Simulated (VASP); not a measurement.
A run of VASP 6.6.1:

The input INCAR:

```
ALGO = Normal ; EDIFF = 1E-6
ENCUT = 520 ; GGA = PE
ISIF = 2 ; ISMEAR = 0
LASPH = True ; LCHARG = False
LREAL = False ; LWAVE = False
NBANDS = 16 ; NELM = 100
PREC = Accurate ; SIGMA = 0.1
```

Contents of KPOINTS:

```
k-points
0
Gamma
  14 14 14
```

POSCAR

```
AlRh
1.0
    3.0010137892      0.0000000000      0.0000000000
    0.0000000000      3.0010137892      0.0000000000
    0.0000000000      0.0000000000      3.0010137892
Al Rh
1 1
Direct
    0.0000000000      0.0000000000      0.0000000000
    0.5000000000      0.5000000000      0.5000000000
```

Potentials or basis: VASP PAW PBE potentials, release 64 (Al, Rh_pv).

The run is started by

```console
$ cat potpaw_PBE.64/Al/POTCAR potpaw_PBE.64/Rh_pv/POTCAR > POTCAR
$ mpirun -np 1 vasp_std > vasp.out
```

Hardware: 1 thread of Intel(R) Xeon(R) 6975P-C (Granite Rapids), on a shared host.

Problem. How long does it take, and how much memory?

Solution. It took 11 s on 1 thread of Intel(R) Xeon(R) 6975P-C (Granite Rapids), on a shared host, peak memory 0.17 GiB. Counts: scf iterations 12, k points 120.
